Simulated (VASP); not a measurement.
# CaHBr (P4/nmm) in VASP: single point with r2SCAN

Aim: the single point of CaHBr with r2SCAN.

Everything below comes from runs of VASP 6.6.1. Logs are shortened: lines on timing, memory, paths and dates and some standing lists are left out, and cuts for length are marked.

## Step 1: The cell of the first run

It takes space group P4/nmm (No. 129, tetragonal). The conventional cell has a = 3.904 Å, b = 3.904 Å, c = 8.006 Å, α = 90.00°, β = 90.00°, γ = 90.00°. Ca (site symmetry 4mm) has 4 H at 2.25 Å within 3.0 Å. Within 3.0 Å of H (site symmetry -4m2) lie 4 Ca at 2.25 Å and 4 H at 2.76 Å. Br (site symmetry 4mm) has 5 Ca at 3.15 to 3.76 Å and 4 H at 3.28 Å and 8 Br at 3.88 to 3.90 Å within 4.1 Å.

## Step 2: Single point, r2SCAN

Input file POSCAR:

```
CaHBr
1.0
    3.9041180000      0.0000000000      0.0000000000
    0.0000000000      3.9041180000      0.0000000000
    0.0000000000      0.0000000000      8.0055660000
Ca H Br
2 2 2
Direct
    0.0000000000      0.5000000000      0.1400000000
    0.5000000000      0.0000000000      0.8600000000
    0.0000000000      0.0000000000      0.0000000000
    0.5000000000      0.5000000000      0.0000000000
    0.0000000000      0.5000000000      0.6700000000
    0.5000000000      0.0000000000      0.3300000000
```

Input file INCAR.step1:

```
SYSTEM = CaHBr
  PREC = Accurate
  ENCUT = 520
  ISMEAR = 0
  SIGMA = 0.0132
  LREAL = .False.
  LASPH = .True.
  NELM = 100
  NBANDS = 27
  GGA = PE
  ALGO = Normal
  EDIFF = 1E-4
  LWAVE = .True.
  LCHARG = .False.
```

Input file INCAR.step2:

```
SYSTEM = CaHBr
  PREC = Accurate
  ENCUT = 520
  EDIFF = 1E-7
  ISMEAR = 0
  SIGMA = 0.0132
  LREAL = .False.
  LASPH = .True.
  NELM = 100
  ALGO = Normal
  ISIF = 2
  LWAVE = .False.
  LCHARG = .False.
  METAGGA = R2SCAN
  LMIXTAU = .True.
  NBANDS = 27
  ISTART = 1
```

Input file KPOINTS:

```
regular mesh
0
Gamma
  7 7 3
  0 0 0
```

Potentials or basis: VASP PAW PBE potentials, release 64 (Ca_sv, H, Br).

Run with:

```bash
$ cat potpaw_PBE.64/Ca_sv/POTCAR potpaw_PBE.64/H/POTCAR potpaw_PBE.64/Br/POTCAR > POTCAR
$ cp INCAR.step1 INCAR
$ mpirun -np 1 vasp_std > vasp.out
$ cp INCAR.step2 INCAR
$ mpirun -np 1 vasp_std > vasp.out
```

OUTCAR:

```text
SYSTEM = CaHBr
   PREC = Accurate
   ENCUT = 520
   EDIFF = 1E-7
   ISMEAR = 0
   LREAL = .False.
   LASPH = .True.
   NELM = 100
   ISIF = 2
   METAGGA = R2SCAN
   ISTART = 1

 ion  position               nearest neighbor table
   1  0.000  0.500  0.140-
   2  0.500  0.000  0.860-
   3  0.000  0.000  0.000-
   4  0.500  0.500  0.000-
   5  0.000  0.500  0.670-
   6  0.500  0.000  0.330-

  LATTYP: Found a simple tetragonal cell.
 ALAT       =     3.9041180000
 C/A-ratio  =     2.0505440665

  Lattice vectors:

 A1 = (   3.9041180000,   0.0000000000,   0.0000000000)
 A2 = (   0.0000000000,   3.9041180000,   0.0000000000)
 A3 = (   0.0000000000,   0.0000000000,   8.0055660000)

Analysis of symmetry for initial positions (statically):
=====================================================================
 Subroutine PRICEL returns:
 Original cell was already a primitive cell.

 Routine SETGRP: Setting up the symmetry group for a
 simple tetragonal supercell.

 Subroutine GETGRP returns: Found 16 space group operations
 (whereof  8 operations were pure point group operations)
 out of a pool of 16 trial point group operations.

The static configuration has the point symmetry D_2d.
 The point group associated with its full space group is D_4h.

Analysis of symmetry for dynamics (positions and initial velocities):
=====================================================================
 Subroutine PRICEL returns:
 Original cell was already a primitive cell.

 Routine SETGRP: Setting up the symmetry group for a
 simple tetragonal supercell.

 Subroutine GETGRP returns: Found 16 space group operations
 (whereof  8 operations were pure point group operations)
 out of a pool of 16 trial point group operations.

The dynamic configuration has the point symmetry D_2d.
 The point group associated with its full space group is D_4h.

 Subroutine INISYM returns: Found 16 space group operations
 (whereof  8 operations are pure point group operations),
 and found     1 'primitive' translations

----------------------------------------------------------------------------------------

                                     Primitive cell

  volume of cell :     122.0219

  direct lattice vectors                    reciprocal lattice vectors
     3.904118000  0.000000000  0.000000000     0.256139799  0.000000000  0.000000000
     0.000000000  3.904118000  0.000000000     0.000000000  0.256139799  0.000000000
     0.000000000  0.000000000  8.005566000     0.000000000  0.000000000  0.124913092

  length of vectors
     3.904118000  3.904118000  8.005566000     0.256139799  0.256139799  0.124913092

  position of ions in fractional coordinates (direct lattice)
     0.000000000  0.500000000  0.140000000
     0.500000000  0.000000000  0.860000000
     0.000000000  0.000000000  0.000000000
     0.500000000  0.500000000  0.000000000
     0.000000000  0.500000000  0.670000000
     0.500000000  0.000000000  0.330000000

  ion indices of the primitive-cell ions
   primitive index   ion index
                 1           1
                 2           2
                 3           3
                 4           4
                 5           5
                 6           6

----------------------------------------------------------------------------------------

 KPOINTS: regular mesh

Automatic generation of k-mesh.
 Grid dimensions read from file:
 generate k-points for:    7    7    3

 Generating k-lattice:

  Cartesian coordinates                     Fractional coordinates (reciprocal lattice)
     0.036591400  0.000000000  0.000000000     0.142857143  0.000000000  0.000000000
     0.000000000  0.036591400  0.000000000     0.000000000  0.142857143  0.000000000
     0.000000000  0.000000000  0.041637697     0.000000000  0.000000000  0.333333333

  Length of vectors
     0.036591400  0.036591400  0.041637697

  Shift w.r.t. Gamma in fractional coordinates (k-lattice)
     0.000000000  0.000000000  0.000000000

 Subroutine IBZKPT returns following result:
 ===========================================

 Found     20 irreducible k-points:

 Following reciprocal coordinates:
            Coordinates               Weight
  0.000000  0.000000  0.000000      1.000000
  0.142857  0.000000  0.000000      4.000000
  0.285714  0.000000  0.000000      4.000000
  0.428571  0.000000  0.000000      4.000000
  0.142857  0.142857  0.000000      4.000000
  0.285714  0.142857  0.000000      8.000000
[... 12 lines left out ...]
  0.428571  0.285714  0.333333     16.000000
  0.428571  0.428571  0.333333      8.000000
   k-points           NKPTS =     20   k-points in BZ     NKDIM =     20   number of bands    NBANDS=     27
   number of dos      NEDOS =    301   number of ions     NIONS =      6
   total plane-waves  NPLWV =  54000
   dimension x,y,z NGX =    30 NGY =   30 NGZ =   60
   dimension x,y,z NGXF=    60 NGYF=   60 NGZF=  120
   ions per type =               2   2   2
   NGX,Y,Z   is equivalent  to a cutoff of  12.77, 12.77, 12.46 a.u.
   NGXF,Y,Z  is equivalent  to a cutoff of  25.55, 25.55, 24.92 a.u.
 SYSTEM =  CaHBr
   PREC   = accura    normal or accurate (medium, high low for compatibility)
   ISTART =      1    job   : 0-new  1-cont  2-samecut
   ICHARG =      0    charge: 1-file 2-atom 10-const
   ISPIN  =      1    spin polarized calculation?
   LNONCOLLINEAR =      F non collinear calculations
   LSORBIT =      F    spin-orbit coupling
   LASPH  =      T    aspherical Exc in radial PAW
   ENCUT  =  520.0 eV  38.22 Ry    6.18 a.u.   7.26  7.26 14.89*2*pi/ulx,y,z
   NELM   =    100;   NELMIN=  2; NELMDL=  0     # of ELM steps
   EDIFF  = 0.1E-06   stopping-criterion for ELM
   LREAL  =      F    real-space projection
   EDIFFG = 0.1E-05   stopping-criterion for IOM
   NSW    =      0    number of steps for IOM
   IBRION =     -1    ionic relax: 0-MD 1-quasi-New 2-CG
   NFREE  =      0    steps in history (QN), initial steepest desc. (CG)
   ISIF   =      2    stress and relaxation
   ISYM   =      2    0-nonsym 1-usesym 2-fastsym
   POTIM  = 0.5000    time-step for ionic-motion
   TEBEG  =    0.0;   TEEND  =   0.0 temperature during run
   PSTRESS=    0.0 pullay stress
   NELECT =      36.0000    total number of electrons
   NUPDOWN=      -1.0000    fix difference up-down
   EMIN   =  10.00;   EMAX   =-10.00  energy-range for DOS
   EFERMI =   0.00;   METHOD = LEGACY
   ISMEAR =     0;   SIGMA  =   0.01  broadening in eV -4-tet -1-fermi 0-gaus
   EFERMI_NEDOS =   21; number of points for ismear=-14 and -15
   IALGO  =     38    algorithm
   IMIX   =      4    mixing-type and parameters
     AMIX     =   0.40;   BMIX     =  1.00
     AMIX_MAG =   1.60;   BMIX_MAG =  1.00
  volume/ion in A,a.u.               =      20.34       137.24
  Fermi-wavevector in a.u.,A,eV,Ry     =   1.089841  2.059500 16.160358  1.187753
  Thomas-Fermi vector in A             =   2.226053
   LORBIT       =      0    0 simple, 1 ext, 2 COOP (PROOUT), +10 PAW based schemes
   METAGGA = R2SCAN    functional components
   LHFCALC =     F    Hartree Fock is set to
   AEXX    =    0.0000 exact exchange contribution
   IVDW    =     0    specifies the selected vdW correction
   LEPSILON=     F    determine dielectric tensor
   LRPA    =     F    only Hartree local field effects (RPA)
 non-spin polarized calculation
 Gauss-broadening in eV      SIGMA  =   0.01
  energy-cutoff  :      520.00
  volume of cell :      122.02
 maximum number of plane-waves:      3301
 NGX is ok and might be reduce to    30
   NGX = 15   NGY = 15   NGZ = 29

 number of electron      36.0000007 magnetization

 Free energy of the ion-electron system (eV)
  ---------------------------------------------------
  ext. energy  EPLUGINS =         0.00000000
  ---------------------------------------------------
  free energy    TOTEN  =       -56.43570620 eV

  energy without entropy =      -56.43570620  energy(sigma->0) =      -56.43570620

 E-fermi :   0.4063     XC(G=0):  -9.1557

 val. band max:        0.3260488761   @ k =   0.0000   0.0000   0.3333
 cond. band min:       4.8508664619   @ k =   0.4286   0.4286   0.0000
 fundamental gap:      4.5248175859
 Fermi energy:         0.4062685930

 k-point     1 :       0.0000    0.0000    0.0000
  band No.  band energies     occupation
      1     -40.2660      2.00000
      2     -40.2317      2.00000
      3     -20.5173      2.00000
      4     -20.3728      2.00000
      5     -20.3728      2.00000
      6     -20.3679      2.00000
[... 19 lines left out ...]
     26       7.7479      0.00000
     27       7.9328      0.00000

 k-point     2 :       0.1429    0.0000    0.0000
  band No.  band energies     occupation
      1     -40.2633      2.00000
      2     -40.2323      2.00000
      3     -20.5137      2.00000
      4     -20.4178      2.00000
      5     -20.3669      2.00000
      6     -20.3430      2.00000
[... 19 lines left out ...]
     26       7.5633      0.00000
     27       7.7843      0.00000

 k-point     3 :       0.2857    0.0000    0.0000
  band No.  band energies     occupation
      1     -40.2562      2.00000
      2     -40.2347      2.00000
      3     -20.5108      2.00000
      4     -20.4722      2.00000
      5     -20.3510      2.00000
      6     -20.3360      2.00000
[... 19 lines left out ...]
     26       7.5487      0.00000
     27       8.0385      0.00000

 k-point     4 :       0.4286    0.0000    0.0000
  band No.  band energies     occupation
      1     -40.2474      2.00000
      2     -40.2397      2.00000
      3     -20.5166      2.00000
      4     -20.5095      2.00000
      5     -20.3481      2.00000
      6     -20.3407      2.00000
[... 19 lines left out ...]
     26       7.6726      0.00000
     27       7.9259      0.00000
[... 396 lines left out ...]
      4     -20.4507      2.00000
      5     -20.4326      2.00000
      6     -20.3718      2.00000
[... 19 lines left out ...]
     26       8.0269      0.00000
     27       8.0681      0.00000

 k-point    19 :       0.4286    0.2857    0.3333
  band No.  band energies     occupation
      1     -40.2426      2.00000
      2     -40.2378      2.00000
      3     -20.5018      2.00000
      4     -20.4881      2.00000
      5     -20.4095      2.00000
      6     -20.3902      2.00000
[... 19 lines left out ...]
     26       7.9134      0.00000
     27       8.1386      0.00000

 k-point    20 :       0.4286    0.4286    0.3333
  band No.  band energies     occupation
      1     -40.2392      2.00000
      2     -40.2375      2.00000
      3     -20.5002      2.00000
      4     -20.4936      2.00000
      5     -20.4156      2.00000
      6     -20.4057      2.00000
[... 19 lines left out ...]
     26       8.0951      0.00000
     27       8.1041      0.00000

------------------------ aborting loop because EDIFF is reached ----------------------------------------

  FORCE on cell =-STRESS in cart. coord.  units (eV):
  Direction    XX          YY          ZZ          XY          YZ          ZX
  --------------------------------------------------------------------------------------
  -------------------------------------------------------------------------------------
  Total       -0.5085727     -0.5085727     -0.2004259      0.0000000      0.0000000      0.0000000
  in kB       -6.6776819     -6.6776819     -2.6316407      0.0000000      0.0000000      0.0000000
  external PRESSURE =      -5.3290015 kB  Pullay stress =       0.0000000 kB

 VOLUME and BASIS-vectors are now :
 -----------------------------------------------------------------------------
  energy-cutoff  :      520.00
  volume of cell :      122.02
      direct lattice vectors                 reciprocal lattice vectors
     3.904118000  0.000000000  0.000000000     0.256139799  0.000000000  0.000000000
     0.000000000  3.904118000  0.000000000     0.000000000  0.256139799  0.000000000
     0.000000000  0.000000000  8.005566000     0.000000000  0.000000000  0.124913092

 POSITION                                       TOTAL-FORCE (eV/Angst)
 -----------------------------------------------------------------------------------
      0.00000      1.95206      1.12078        -0.000000      0.000000      1.188421
      1.95206      0.00000      6.88479         0.000000      0.000000     -1.188421
      0.00000      0.00000      0.00000         0.000000     -0.000000      0.000000
      1.95206      1.95206      0.00000         0.000000      0.000000      0.000000
      0.00000      1.95206      5.36373         0.000000      0.000000      0.640818
      1.95206      0.00000      2.64184        -0.000000      0.000000     -0.640818
 -----------------------------------------------------------------------------------
    total drift:                                0.000000      0.000000     -0.000000

  FREE ENERGIE OF THE ION-ELECTRON SYSTEM (eV)
  ---------------------------------------------------
  free  energy   TOTEN  =       -56.4357061956 eV

  energy  without entropy=      -56.4357061956  energy(sigma->0) =      -56.43570620
```

Run time: 3.4 min. Hardware: 1 thread of Intel Xeon Platinum 8259CL at 2.50GHz (Skylake/Cascade Lake), shared host; peak memory 0.27 GiB.

What came out:

```
Free energy            : -56.4357 eV
Pressure               : -0.5 GPa
Largest force          : 1.188 eV/Å
Band gap on the k mesh : 4.52 eV, indirect (least direct gap 4.87 eV)
```

Forces on the atoms (eV/Å):
```
Ca   0.000  0.000  1.188
Ca   0.000  0.000 -1.188
H    0.000  0.000  0.000
H    0.000  0.000  0.000
Br   0.000  0.000  0.641
Br   0.000  0.000 -0.641
```

Stress tensor (GPa, compression positive):
```
-0.67  0.00  0.00
 0.00 -0.67  0.00
 0.00  0.00 -0.26
```

Levels at points of the mesh, in eV from the valence-band top:
```
           k point  band 16  band 17  band 18  band 19  band 20  band 21
(0.00, 0.00, 0.00)    -0.78    -0.39    -0.39     4.88     4.98     5.58
```

Caveat: the PAW data sets were made with another functional, which shifts forces and pressure a little.
